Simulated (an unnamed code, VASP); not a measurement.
# AgCl: VASP beside the unnamed code, part 2 of 2

Aim: how closely do two programs agree when they are given the same cell, functional and k mesh? The cell is taken from a series of runs on this material, whose earlier steps may have relaxed, scaled, displaced or heated it; both programs get it as it stands.

VASP 6.6.1 and the unnamed code.

So far: The starting structure; the unnamed code: single point, HF with an exact-exchange share of 1.

**3. VASP: single point, HF with an exact-exchange share of 1**

Level of this step: HF; plane waves and PAW (Ag, Cl) (VASP).

The same cell, functional and mesh now go to VASP, with its own data sets.

Lines of VASP's logs that name or quote its potential files are left out.

The run reads the wave functions of an earlier VASP run, which isn't shown here.

INCAR reads:

```
SYSTEM = AgCl
PREC = Accurate
ENCUT = 400
EDIFF = 1E-06
NELM = 100
ISMEAR = 0
SIGMA = 0.01
LREAL = .FALSE.
ALGO = Normal
LHFCALC = .TRUE.
AEXX = 1
GGA = PE
ALDAC = 0
AGGAC = 0
LASPH = .TRUE.
NBANDS = 15
PRECFOCK = Fast
LORBIT = 11
LWAVE = .FALSE.
LCHARG = .FALSE.
KPAR = 8
ISIF = 2
```

POSCAR reads:

```
AgCl
1.0
    0.0000000000      2.7985000000      2.7985000000
    2.7985000000      0.0000000000      2.7985000000
    2.7985000000      2.7985000000      0.0000000000
Ag Cl
1 1
Direct
    0.0000000000      0.0000000000      0.0000000000
    0.5000000000      0.5000000000      0.5000000000
```

KPOINTS reads:

```
Automatic mesh
0
Gamma
4 4 4
0 0 0
```

Potentials, in the order of the species: Ag and Cl (PBE family, release 64).

Started as:

```bash
$ mpirun -np 8 vasp_std
```

Numbers of over 12 decimals in the logs are rounded to 6 here.

Output:

```text
[banner, memory and clock lines left out]
running    8 mpi-ranks, on    1 nodes
 distrk:  each k-point on    1 cores,    8 groups
 distr:  one band on    1 cores,    1 groups

 POSCAR found type information on POSCAR AgCl
 POSCAR found :  2 types and       2 ions
|                                                                             |
|           W    W    AA    RRRRR   N    N  II  N    N   GGGG   !!!           |
|           W    W   A  A   R    R  NN   N  II  NN   N  G    G  !!!           |
|           W    W  A    A  R    R  N N  N  II  N N  N  G       !!!           |
|           W WW W  AAAAAA  RRRRR   N  N N  II  N  N N  G  GGG   !            |
|           WW  WW  A    A  R   R   N   NN  II  N   NN  G    G                |
|           W    W  A    A  R    R  N    N  II  N    N   GGGG   !!!           |
|                                                                             |
|     For optimal performance we recommend to set                             |
|       NCORE = 2 up to number-of-cores-per-socket                            |
|     NCORE specifies how many cores store one orbital (NPAR=cpu/NCORE).      |
|     This setting can greatly improve the performance of VASP for DFT.       |
|     The default, NCORE=1 might be grossly inefficient on modern             |
|     multi-core architectures or massively parallel machines. Do your        |
|     Unfortunately you need to use the default for GW and RPA                |
|     calculations (for HF NCORE is supported but not extensively tested      |
|     yet).                                                                   |
|                                                                             |

 LDA part: xc-table for (Slater+PW92), standard interpolation
 found WAVECAR, reading the header
 POSCAR, INCAR and KPOINTS ok, starting setup
 FFT: planning ... GRIDC
 FFT: planning ... GRID_SOFT
 FFT: planning ... GRID
 reading WAVECAR
 the WAVECAR file was read successfully
 initial charge from wavefunction
 entering main loop
       N       E                     dE             d eps       ncg     rms          rms(c)
DAV:   1    -0.113375018499E+02   -0.11338E+02   -0.32644E+00   240   0.236E+01    0.216E+00
DAV:   2    -0.116300294886E+02   -0.29253E+00   -0.64960E-01   240   0.684E+00    0.249E+00
DAV:   3    -0.116181163435E+02    0.11913E-01   -0.84747E-02   247   0.352E+00    0.168E+00
DAV:   4    -0.116057059374E+02    0.12410E-01   -0.35137E-02   254   0.232E+00    0.107E+00
DAV:   5    -0.116037628949E+02    0.19430E-02   -0.11271E-02   254   0.108E+00    0.690E-01
DAV:   6    -0.116036018728E+02    0.16102E-03   -0.23450E-03   254   0.438E-01    0.430E-01
DAV:   7    -0.116035598194E+02    0.42053E-04   -0.56664E-04   261   0.261E-01    0.251E-01
DAV:   8    -0.116035087785E+02    0.51041E-04   -0.18473E-04   261   0.172E-01    0.142E-01
DAV:   9    -0.116034564305E+02    0.52348E-04   -0.49446E-05   254   0.783E-02    0.810E-02
DAV:  10    -0.116034326751E+02    0.23755E-04   -0.31284E-05   261   0.449E-02    0.476E-02
DAV:  11    -0.116034311982E+02    0.14769E-05   -0.22677E-05   247   0.361E-02    0.318E-02
DAV:  12    -0.116034333809E+02   -0.21827E-05   -0.80078E-06   240   0.200E-02    0.230E-02
DAV:  13    -0.116034334602E+02   -0.79350E-07   -0.96028E-07   162   0.696E-03
   1 F= -.11603433E+02 E0= -.11603433E+02  d E =-.302873E-82
```

From OUTCAR (step 3):

```text
ion  position               nearest neighbor table
   1  0.000  0.000  0.000-   2 2.80   2 2.80   2 2.80   2 2.80   2 2.80   2 2.80
   2  0.500  0.500  0.500-   1 2.80   1 2.80   1 2.80   1 2.80   1 2.80   1 2.80

  LATTYP: Found a face centered cubic cell.
 ALAT       =     5.5970000000

 Subroutine GETGRP returns: Found 48 space group operations
 (whereof 48 operations were pure point group operations)

The static configuration has the point symmetry O_h .

 Found      8 irreducible k-points:

   k-points           NKPTS =      8   k-points in BZ     NKDIM =     64   number of bands    NBANDS=     15

   dimension x,y,z NGX =    28 NGY =   28 NGZ =   28
   dimension x,y,z NGXF=    56 NGYF=   56 NGZF=   56

   ENCUT  =  400.0 eV  29.40 Ry    5.42 a.u.   6.45  6.45  6.45*2*pi/ulx,y,z

   NELECT =      18.0000    total number of electrons

 k-points in reciprocal lattice and weights: Automatic mesh
   0.00000000  0.00000000  0.00000000       0.016
   0.25000000  0.00000000  0.00000000       0.125
   0.50000000  0.00000000  0.00000000       0.062
   0.25000000  0.25000000  0.00000000       0.094
   0.50000000  0.25000000  0.00000000       0.375
  -0.25000000  0.25000000  0.00000000       0.188
   0.50000000  0.50000000  0.00000000       0.047
  -0.25000000  0.50000000  0.25000000       0.094

  exchange ACFDT corr.  =         0.00000000  see jH, gK, PRB 81, 115126

 average (electrostatic) potential at core
       1 -45.3762       2 -72.7901

 E-fermi :  -0.8946

 k-point     1 :       0.0000    0.0000    0.0000
  band No.  band energies     occupation
    ...
      5      -5.0079      2.00000
      6      -5.0078      2.00000
      7      -2.9573      2.00000
      8      -2.9573      2.00000
      9      -2.9573      2.00000
     10       9.3230      0.00000
     11      19.4912      0.00000
     12      19.4912      0.00000
     13      19.4912      0.00000
     14      20.4815      0.00000
    ...

 k-point     2 :       0.2500    0.0000    0.0000
  band No.  band energies     occupation
    ...
      5      -4.8572      2.00000
      6      -4.8570      2.00000
      7      -3.6858      2.00000
      8      -1.8478      2.00000
      9      -1.8478      2.00000
     10      11.3267      0.00000
     11      16.4464      0.00000
     12      18.0867      0.00000
     13      18.0867      0.00000
     14      21.4356      0.00000
    ...

 k-point     3 :       0.5000    0.0000    0.0000
  band No.  band energies     occupation
    ...
      5      -4.6909      2.00000
      6      -4.6907      2.00000
      7      -3.7705      2.00000
      8      -1.0298      2.00000
      9      -1.0298      2.00000
     10      12.2627      0.00000
     11      16.2313      0.00000
     12      16.4544      0.00000
     13      16.4544      0.00000
     14      22.4057      0.00000
    ...

  Total        1.9237538      1.9237538      1.9237538     -0.0000000     -0.0000000     -0.0000000
  in kB       70.3159985     70.3159985     70.3159985     -0.0000000     -0.0000000     -0.0000000
  external PRESSURE =      70.3159985 kB  Pullay stress =       0.0000000 kB

  energy-cutoff  :      400.00
  volume of cell :       43.83
      direct lattice vectors                 reciprocal lattice vectors
     0.000000000  2.798500000  2.798500000    -0.178667143  0.178667143  0.178667143
     2.798500000  0.000000000  2.798500000     0.178667143 -0.178667143  0.178667143
     2.798500000  2.798500000  0.000000000     0.178667143  0.178667143 -0.178667143

 POSITION                                       TOTAL-FORCE (eV/Angst)
 -----------------------------------------------------------------------------------
      0.00000      0.00000      0.00000        -0.000000     -0.000000      0.000000
      2.79850      2.79850      2.79850         0.000000      0.000000      0.000000
 -----------------------------------------------------------------------------------
    total drift:                                0.000000      0.000000      0.000000

  FREE ENERGIE OF THE ION-ELECTRON SYSTEM (eV)
  ---------------------------------------------------
  free  energy   TOTEN  =       -11.6034334602 eV

  energy  without entropy=      -11.6034334602  energy(sigma->0) =      -11.60343346

 total charge
# of ion       s       p       d       tot
------------------------------------------
    1        0.126   0.101   9.580   9.807
    2        1.583   3.615   0.000   5.197
--------------------------------------------------
tot          1.708   3.716   9.580  15.004

[... 3 further parts left out ...]
```

The k-mesh is coarse for unscreened exact exchange, which converges slowly with it.

**4. Differences**

Known differences besides the potentials themselves: exact exchange at q = 0 is treated differently, which shows on coarse meshes; VASP keeps PBE cores, the unnamed code makes them for the functional; fixed occupations in the unnamed code, narrow Gaussian smearing in VASP; the data sets hold 26 valence electrons in the unnamed code (on its default PAW (the set named soft_2) files) and 18 in VASP; the cutoff is 420 eV in the unnamed code and 400 eV in VASP; VASP takes a coarser grid for exact exchange (PRECFOCK = Fast). Total energies have different zeros and are not compared.

Both answers:

| quantity | unnamed code | VASP | difference |
| --- | --- | --- | --- |
| gap on the k mesh (eV) | 10.388 | 10.353 | +0.035 |

A gap on the mesh is an upper bound, since the band edges may lie between its points.

**5. Summary of results**

```yaml
difference_in_gap_on_the_k_mesh_single_point_hf_with_an_exact_exchange_share_of_1: 0.035 eV
```

What this shows: The difference in gap on the k mesh is 0.035 eV (single point, HF with an exact-exchange share of 1), within the 0.08 eV picked in this series as the mark of a large difference. The data sets hold unlike numbers of valence electrons (26 in the unnamed code and 18 in VASP), so part of the differences may come from the potentials. How closely two codes agree says nothing of how well the functional describes the real material.

[Lines on the potential files, build, host, timing and source positions are cut from VASP's logs without a mark.]

[Logs are printed without paths, hosts, clocks, repeated set-up lines and the standing remarks that a program may print on its own settings, such as how far it seeks lower states.]

[Hosts, paths, dates, database ids (printed as entryN), source tags and the programs' standing remarks are cut or masked in the printed files.]

[VASP runs that did not converge can be left out without a line of their own.]
